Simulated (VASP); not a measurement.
# ScIn3 (Pm-3m) in VASP: further runs, part 2 of 2

VASP 6.6.1. The steps go on from the part before.

### Step 3. Single point, r2SCAN

The input, POSCAR:

```
ScIn3
1.0
    4.4600000000      0.0000000000      0.0000000000
    0.0000000000      4.4600000000      0.0000000000
    0.0000000000      0.0000000000      4.4600000000
Sc In
1 3
Direct
    0.0000000000      0.0000000000      0.0000000000
    0.0000000000      0.5000000000      0.5000000000
    0.5000000000      0.0000000000      0.5000000000
    0.5000000000      0.5000000000      0.0000000000
```

The input, INCAR.step1:

```
PREC     = Accurate       # precision mode
ENCUT    = 520            # plane-wave cutoff, eV
ISMEAR   = 0              # smearing method
SIGMA    = 0.1            # smearing width, eV
LREAL    = F              # projectors in reciprocal space
LASPH    = T              # aspherical terms in the spheres
NELM     = 60             # most SCF steps
NBANDS   = 33             # bands
GGA      = PE             # functional
ALGO     = Normal         # electronic algorithm
EDIFF    = 1E-4           # SCF threshold, eV
LWAVE    = T              # write WAVECAR
LCHARG   = F              # write CHGCAR
```

The input, INCAR.step2:

```
PREC     = Accurate       # precision mode
ENCUT    = 520            # plane-wave cutoff, eV
EDIFF    = 1E-6           # SCF threshold, eV
ISMEAR   = 0              # smearing method
SIGMA    = 0.1            # smearing width, eV
LREAL    = F              # projectors in reciprocal space
LASPH    = T              # aspherical terms in the spheres
NELM     = 60             # most SCF steps
ALGO     = Normal         # electronic algorithm
ISIF     = 2              # what is computed and relaxed
LWAVE    = F              # write WAVECAR
LCHARG   = F              # write CHGCAR
METAGGA  = R2SCAN         # meta-GGA
LMIXTAU  = T            
NBANDS   = 33             # bands
ISTART   = 1
```

The input, KPOINTS:

```
Automatic mesh
0
Gamma
  2 2 2
```

Potentials or basis: VASP PAW PBE potentials, release 64 (Sc_sv, In_d).

Run with:

```
cat potpaw_PBE.64/Sc_sv/POTCAR potpaw_PBE.64/In_d/POTCAR > POTCAR
cp INCAR.step1 INCAR
mpirun -np 1 vasp_std > vasp.out
cp INCAR.step2 INCAR
mpirun -np 1 vasp_std > vasp.out
```

OUTCAR:

```text
PREC = Accurate
   ENCUT = 520
   EDIFF = 1E-6
   ISMEAR = 0
   LREAL = F
   LASPH = T
   NELM = 60
   ISIF = 2
   METAGGA = R2SCAN
   ISTART = 1

 ion  position               nearest neighbor table
   1  0.000  0.000  0.000-   2 3.15   3 3.15   4 3.15   2 3.15   3 3.15   2 3.15   4 3.15   2 3.15
                             3 3.15   4 3.15   3 3.15   4 3.15
   2  0.000  0.500  0.500-   1 3.15   3 3.15   4 3.15   1 3.15   4 3.15   1 3.15   3 3.15   1 3.15
                             3 3.15   4 3.15   4 3.15   3 3.15
   3  0.500  0.000  0.500-   1 3.15   2 3.15   4 3.15   1 3.15   4 3.15   2 3.15   4 3.15   4 3.15
                             1 3.15   2 3.15   1 3.15   2 3.15
   4  0.500  0.500  0.000-   1 3.15   2 3.15   3 3.15   2 3.15   3 3.15   1 3.15   3 3.15   3 3.15
                             1 3.15   2 3.15   2 3.15   1 3.15

  LATTYP: Found a simple cubic cell.
 ALAT       =     4.4600000000

  Lattice vectors:

 A1 = (   4.4600000000,   0.0000000000,   0.0000000000)
 A2 = (   0.0000000000,   4.4600000000,   0.0000000000)
 A3 = (   0.0000000000,   0.0000000000,   4.4600000000)

Analysis of symmetry for initial positions (statically):
=====================================================================
 Subroutine PRICEL returns:
 Original cell was already a primitive cell.

 Routine SETGRP: Setting up the symmetry group for a
 simple cubic supercell.

 Subroutine GETGRP returns: Found 48 space group operations
 (whereof 48 operations were pure point group operations)
 out of a pool of 48 trial point group operations.

The static configuration has the point symmetry O_h .

Analysis of symmetry for dynamics (positions and initial velocities):
=====================================================================
 Subroutine PRICEL returns:
 Original cell was already a primitive cell.

 Routine SETGRP: Setting up the symmetry group for a
 simple cubic supercell.

 Subroutine GETGRP returns: Found 48 space group operations
 (whereof 48 operations were pure point group operations)
 out of a pool of 48 trial point group operations.

The dynamic configuration has the point symmetry O_h .

 Subroutine INISYM returns: Found 48 space group operations
 (whereof 48 operations are pure point group operations),
 and found     1 'primitive' translations

----------------------------------------------------------------------------------------

                                     Primitive cell

  volume of cell :      88.7165

  direct lattice vectors                    reciprocal lattice vectors
     4.460000000  0.000000000  0.000000000     0.224215247  0.000000000  0.000000000
     0.000000000  4.460000000  0.000000000     0.000000000  0.224215247  0.000000000
     0.000000000  0.000000000  4.460000000     0.000000000  0.000000000  0.224215247

  length of vectors
     4.460000000  4.460000000  4.460000000     0.224215247  0.224215247  0.224215247

  position of ions in fractional coordinates (direct lattice)
     0.000000000  0.000000000  0.000000000
     0.000000000  0.500000000  0.500000000
     0.500000000  0.000000000  0.500000000
     0.500000000  0.500000000  0.000000000

  ion indices of the primitive-cell ions
   primitive index   ion index
[... 21 lines left out ...]
     0.112107623  0.112107623  0.112107623

  Shift w.r.t. Gamma in fractional coordinates (k-lattice)
     0.000000000  0.000000000  0.000000000

 Subroutine IBZKPT returns following result:
 ===========================================

 Found      4 irreducible k-points:

 Following reciprocal coordinates:
            Coordinates               Weight
  0.000000  0.000000  0.000000      1.000000
  0.500000  0.000000  0.000000      3.000000
  0.500000  0.500000  0.000000      3.000000
  0.500000  0.500000  0.500000      1.000000
   k-points           NKPTS =      4   k-points in BZ     NKDIM =      4   number of bands    NBANDS=     33
   number of dos      NEDOS =    301   number of ions     NIONS =      4
   total plane-waves  NPLWV =  46656
   dimension x,y,z NGX =    36 NGY =   36 NGZ =   36
   dimension x,y,z NGXF=    72 NGYF=   72 NGZF=   72
   ions per type =               1   3
   NGX,Y,Z   is equivalent  to a cutoff of  13.42, 13.42, 13.42 a.u.
   NGXF,Y,Z  is equivalent  to a cutoff of  26.84, 26.84, 26.84 a.u.
 SYSTEM =  unknown system
   PREC   = accura    normal or accurate (medium, high low for compatibility)
   ISTART =      1    job   : 0-new  1-cont  2-samecut
   ICHARG =      0    charge: 1-file 2-atom 10-const
   ISPIN  =      1    spin polarized calculation?
   LNONCOLLINEAR =      F non collinear calculations
   LSORBIT =      F    spin-orbit coupling
   LASPH  =      T    aspherical Exc in radial PAW
   ENCUT  =  520.0 eV  38.22 Ry    6.18 a.u.   8.29  8.29  8.29*2*pi/ulx,y,z
   NELM   =     60;   NELMIN=  2; NELMDL=  0     # of ELM steps
   EDIFF  = 0.1E-05   stopping-criterion for ELM
   LREAL  =      F    real-space projection
   EDIFFG = 0.1E-04   stopping-criterion for IOM
   NSW    =      0    number of steps for IOM
   IBRION =     -1    ionic relax: 0-MD 1-quasi-New 2-CG
   NFREE  =      0    steps in history (QN), initial steepest desc. (CG)
   ISIF   =      2    stress and relaxation
   ISYM   =      2    0-nonsym 1-usesym 2-fastsym
   POTIM  = 0.5000    time-step for ionic-motion
   TEBEG  =    0.0;   TEEND  =   0.0 temperature during run
   PSTRESS=    0.0 pullay stress
   NELECT =      50.0000    total number of electrons
   NUPDOWN=      -1.0000    fix difference up-down
   EMIN   =  10.00;   EMAX   =-10.00  energy-range for DOS
   EFERMI =   0.00;   METHOD = LEGACY
   ISMEAR =     0;   SIGMA  =   0.10  broadening in eV -4-tet -1-fermi 0-gaus
   EFERMI_NEDOS =   21; number of points for ismear=-14 and -15
   IALGO  =     38    algorithm
   IMIX   =      4    mixing-type and parameters
     AMIX     =   0.40;   BMIX     =  1.00
     AMIX_MAG =   1.60;   BMIX_MAG =  1.00
  volume/ion in A,a.u.               =      22.18       149.67
  Fermi-wavevector in a.u.,A,eV,Ry     =   1.352270  2.555419 24.880066  1.828633
  Thomas-Fermi vector in A             =   2.479622
   LORBIT       =      0    0 simple, 1 ext, 2 COOP (PROOUT), +10 PAW based schemes
   METAGGA = R2SCAN    functional components
   LHFCALC =     F    Hartree Fock is set to
   AEXX    =    0.0000 exact exchange contribution
   IVDW    =     0    specifies the selected vdW correction
   LEPSILON=     F    determine dielectric tensor
   LRPA    =     F    only Hartree local field effects (RPA)
 non-spin polarized calculation
 Gauss-broadening in eV      SIGMA  =   0.10
  energy-cutoff  :      520.00
  volume of cell :       88.72
 maximum number of plane-waves:      2440
 NGX is ok and might be reduce to    36
   NGX = 17   NGY = 17   NGZ = 17

 number of electron      50.0000012 magnetization

 Free energy of the ion-electron system (eV)
  ---------------------------------------------------
  ext. energy  EPLUGINS =         0.00000000
  ---------------------------------------------------
  free energy    TOTEN  =       -80.05962027 eV

  energy without entropy =      -80.03311958  energy(sigma->0) =      -80.04636993

 E-fermi :   8.1813     XC(G=0): -11.7189

 val. band max:        8.1128899966   @ k =   0.5000   0.5000   0.0000
 cond. band min:       9.6142118572   @ k =   0.5000   0.0000   0.0000
 fundamental gap:      1.5013218605
 Fermi energy:         8.1812970163

 k-point     1 :       0.0000    0.0000    0.0000
  band No.  band energies     occupation
      1     -43.2399      2.00000
      2     -20.9568      2.00000
      3     -20.9568      2.00000
      4     -20.9568      2.00000
      5      -7.3067      2.00000
      6      -7.2810      2.00000
[... 133 lines left out ...]
     32      11.6709      0.00000
     33      18.5284      0.00000

------------------------ aborting loop because EDIFF is reached ----------------------------------------

  FORCE on cell =-STRESS in cart. coord.  units (eV):
  Direction    XX          YY          ZZ          XY          YZ          ZX
  --------------------------------------------------------------------------------------
  -------------------------------------------------------------------------------------
  Total        2.1211702      2.1211702      2.1211702      0.0000000      0.0000000      0.0000000
  in kB       38.3072980     38.3072980     38.3072980      0.0000000      0.0000000      0.0000000
  external PRESSURE =      38.3072980 kB  Pullay stress =       0.0000000 kB

 VOLUME and BASIS-vectors are now :
 -----------------------------------------------------------------------------
  energy-cutoff  :      520.00
  volume of cell :       88.72
      direct lattice vectors                 reciprocal lattice vectors
     4.460000000  0.000000000  0.000000000     0.224215247  0.000000000  0.000000000
     0.000000000  4.460000000  0.000000000     0.000000000  0.224215247  0.000000000
     0.000000000  0.000000000  4.460000000     0.000000000  0.000000000  0.224215247

 POSITION                                       TOTAL-FORCE (eV/Angst)
 -----------------------------------------------------------------------------------
      0.00000      0.00000      0.00000         0.000000      0.000000      0.000000
      0.00000      2.23000      2.23000         0.000000      0.000000      0.000000
      2.23000      0.00000      2.23000         0.000000      0.000000      0.000000
      2.23000      2.23000      0.00000         0.000000      0.000000      0.000000
 -----------------------------------------------------------------------------------
    total drift:                                0.000000      0.000000      0.000000

  FREE ENERGIE OF THE ION-ELECTRON SYSTEM (eV)
  ---------------------------------------------------
  free  energy   TOTEN  =       -80.0596202725 eV

  energy  without entropy=      -80.0331195784  energy(sigma->0) =      -80.04636993
```

Run time: 2.7 min. Hardware: 1 thread of Intel Xeon 8259CL, shared host; peak memory 0.22 GiB.

What came out:

```yaml
Free_energy: -80.0596 eV
Pressure: 3.8 GPa
Band_gap_on_the_k_mesh: zero (bands 25 and 26 overlap by 3.01 eV)
```

Caveat: the k points lie up to 0.70 Å⁻¹ apart, too coarse for converged energies and pressures of a metal; the PAW data sets were made with another functional, which shifts forces and pressure a little; spin-orbit coupling is left out, which moves the levels of the heavy elements.

### Step 4. Single point, r2SCAN

POSCAR is that of step 3.

The input, INCAR.step1:

```
SYSTEM = ScIn3
PREC     = Accurate       ! precision mode
ENCUT    = 520            ! plane-wave cutoff, eV
ISMEAR   = 0              ! smearing method
SIGMA    = 0.1            ! smearing width, eV
LREAL    = .FALSE.        ! projectors in reciprocal space
LASPH    = .TRUE.         ! aspherical terms in the spheres
NELM     = 100            ! most SCF steps
NBANDS   = 33             ! bands
GGA      = PE             ! functional
ALGO     = Normal         ! electronic algorithm
EDIFF    = 1E-4           ! SCF threshold, eV
LWAVE    = .TRUE.         ! write WAVECAR
LCHARG   = .FALSE.        ! write CHGCAR
```

The input, INCAR.step2:

```
SYSTEM = ScIn3
PREC     = Accurate       ! precision mode
ENCUT    = 520            ! plane-wave cutoff, eV
EDIFF    = 1E-6           ! SCF threshold, eV
ISMEAR   = 0              ! smearing method
SIGMA    = 0.1            ! smearing width, eV
LREAL    = .FALSE.        ! projectors in reciprocal space
LASPH    = .TRUE.         ! aspherical terms in the spheres
NELM     = 100            ! most SCF steps
ALGO     = Normal         ! electronic algorithm
ISIF     = 2              ! what is computed and relaxed
LWAVE    = .FALSE.        ! write WAVECAR
LCHARG   = .FALSE.        ! write CHGCAR
METAGGA  = R2SCAN         ! meta-GGA
LMIXTAU  = .TRUE.       
NBANDS   = 33             ! bands
ISTART   = 1
```

The input, KPOINTS:

```
Automatic mesh
0
G
  4 4 4
  0 0 0
```

Potentials or basis: VASP PAW PBE potentials, release 64 (Sc_sv, In_d).

Run with:

```
cat potpaw_PBE.64/Sc_sv/POTCAR potpaw_PBE.64/In_d/POTCAR > POTCAR
cp INCAR.step1 INCAR
mpirun -np 1 vasp_std > vasp.out
cp INCAR.step2 INCAR
mpirun -np 1 vasp_std > vasp.out
```

OUTCAR:

```text
SYSTEM = ScIn3
   PREC = Accurate
   ENCUT = 520
   EDIFF = 1E-6
   ISMEAR = 0
   LREAL = .FALSE.
   LASPH = .TRUE.
   NELM = 100
   ISIF = 2
   METAGGA = R2SCAN
   ISTART = 1

 ion  position               nearest neighbor table
   1  0.000  0.000  0.000-   2 3.15   3 3.15   4 3.15   2 3.15   3 3.15   2 3.15   4 3.15   2 3.15
                             3 3.15   4 3.15   3 3.15   4 3.15
   2  0.000  0.500  0.500-   1 3.15   3 3.15   4 3.15   1 3.15   4 3.15   1 3.15   3 3.15   1 3.15
[... 549 lines left out ...]
  Direction    XX          YY          ZZ          XY          YZ          ZX
  --------------------------------------------------------------------------------------
  -------------------------------------------------------------------------------------
  Total        1.4048251      1.4048251      1.4048251     -0.0000000     -0.0000000      0.0000000
  in kB       25.3704557     25.3704557     25.3704557     -0.0000000     -0.0000000      0.0000000
  external PRESSURE =      25.3704557 kB  Pullay stress =       0.0000000 kB

 VOLUME and BASIS-vectors are now :
 -----------------------------------------------------------------------------
  energy-cutoff  :      520.00
  volume of cell :       88.72
      direct lattice vectors                 reciprocal lattice vectors
     4.460000000  0.000000000  0.000000000     0.224215247  0.000000000  0.000000000
     0.000000000  4.460000000  0.000000000     0.000000000  0.224215247  0.000000000
     0.000000000  0.000000000  4.460000000     0.000000000  0.000000000  0.224215247

 POSITION                                       TOTAL-FORCE (eV/Angst)
 -----------------------------------------------------------------------------------
      0.00000      0.00000      0.00000         0.000000      0.000000      0.000000
      0.00000      2.23000      2.23000         0.000000      0.000000      0.000000
      2.23000      0.00000      2.23000         0.000000      0.000000      0.000000
      2.23000      2.23000      0.00000         0.000000      0.000000      0.000000
 -----------------------------------------------------------------------------------
    total drift:                                0.000000      0.000000      0.000000

  FREE ENERGIE OF THE ION-ELECTRON SYSTEM (eV)
  ---------------------------------------------------
  free  energy   TOTEN  =       -80.7045436208 eV

  energy  without entropy=      -80.6879534833  energy(sigma->0) =      -80.69624855
```

OUTCAR.step1:

```text
SYSTEM = ScIn3
   PREC = Accurate
   ENCUT = 520
   ISMEAR = 0
   LREAL = .FALSE.
   LASPH = .TRUE.
[... 576 lines left out ...]
      0.00000      2.23000      2.23000         0.000000      0.000000      0.000000
      2.23000      0.00000      2.23000         0.000000      0.000000      0.000000
      2.23000      2.23000      0.00000         0.000000      0.000000      0.000000
 -----------------------------------------------------------------------------------
    total drift:                                0.000000      0.000000      0.000000

  FREE ENERGIE OF THE ION-ELECTRON SYSTEM (eV)
  ---------------------------------------------------
  free  energy   TOTEN  =       -15.1400449625 eV

  energy  without entropy=      -15.1240219337  energy(sigma->0) =      -15.13203345
```

OSZICAR.step1:

```text
N       E                     dE             d eps       ncg     rms          rms(c)
DAV:   1     0.527253652330E+03    0.52725E+03   -0.23349E+04   660   0.208E+03
DAV:   2     0.383198977076E+02   -0.48893E+03   -0.48031E+03   660   0.537E+02
DAV:   3    -0.142283555373E+02   -0.52548E+02   -0.51942E+02   809   0.204E+02
DAV:   4    -0.162430393288E+02   -0.20147E+01   -0.20046E+01   864   0.443E+01
DAV:   5    -0.163515345111E+02   -0.10850E+00   -0.10847E+00  1072   0.990E+00    0.906E+00
DAV:   6    -0.152336260526E+02    0.11179E+01   -0.38978E+00   861   0.150E+01    0.329E+00
DAV:   7    -0.151655617592E+02    0.68064E-01   -0.28712E-01   868   0.521E+00    0.191E+00
DAV:   8    -0.151411472142E+02    0.24415E-01   -0.88226E-02   870   0.272E+00    0.485E-01
DAV:   9    -0.151404669740E+02    0.68024E-03   -0.20436E-02   875   0.165E+00    0.199E-01
DAV:  10    -0.151401521272E+02    0.31485E-03   -0.50189E-03   997   0.641E-01    0.128E-01
DAV:  11    -0.151401148332E+02    0.37294E-04   -0.15780E-03   788   0.311E-01    0.577E-02
DAV:  12    -0.151400449625E+02    0.69871E-04   -0.36741E-04   682   0.168E-01
   1 F= -.15140045E+02 E0= -.15132033E+02  d E =-.160230E-01
```

Run time: 3.8 min. Hardware: 1 thread of Intel Xeon 8259CL, shared host; peak memory 0.22 GiB.

Results:

```
Free energy            : -80.7045 eV
Pressure               : 2.5 GPa
Band gap on the k mesh : zero (bands 25 and 26 overlap by 3.35 eV)
```

Levels at points of the mesh, in eV from the Fermi level:
```csv
k point,band 22,band 23,band 24,band 25,band 26,band 27,band 28,band 29
"(0.00, 0.00, 0.00)",-2.65,-2.24,-2.24,-2.24,1.40,1.40,1.40,2.75
"(0.50, 0.00, 0.00)",-1.62,-1.62,-1.02,-0.88,1.17,1.17,1.38,1.41
"(0.50, 0.50, 0.00)",-6.27,-4.41,-0.46,-0.46,1.25,1.69,1.75,2.04
"(0.50, 0.50, 0.50)",-5.12,-4.40,-3.36,-3.36,-3.36,1.53,1.99,1.99
```

Caveat: the PAW data sets were made with another functional, which shifts forces and pressure a little; spin-orbit coupling is left out, which moves the levels of the heavy elements.

### Step 5. Overview

| k mesh | gap on the mesh (eV) | pressure (GPa) |
| --- | --- | --- |
| 1 × 1 × 1 | - | 6.2 |
| 2 × 2 × 2 | none | 3.8 |
| 4 × 4 × 4 | none | 2.5 |

Alike in all rows: task single point; level r2SCAN; potentials or basis VASP PAW PBE potentials, release 64 (Sc_sv, In_d); no spin polarisation; cell as given; cutoff (eV) 520; smearing gaussian 0.1 eV.

Caveats: some runs use coarse meshes; the PAW data sets were made with another functional, which shifts forces and pressure a little; spin-orbit coupling is left out, which moves the levels of the heavy elements.

Absolute energies hang on the potentials; compare differences alone.
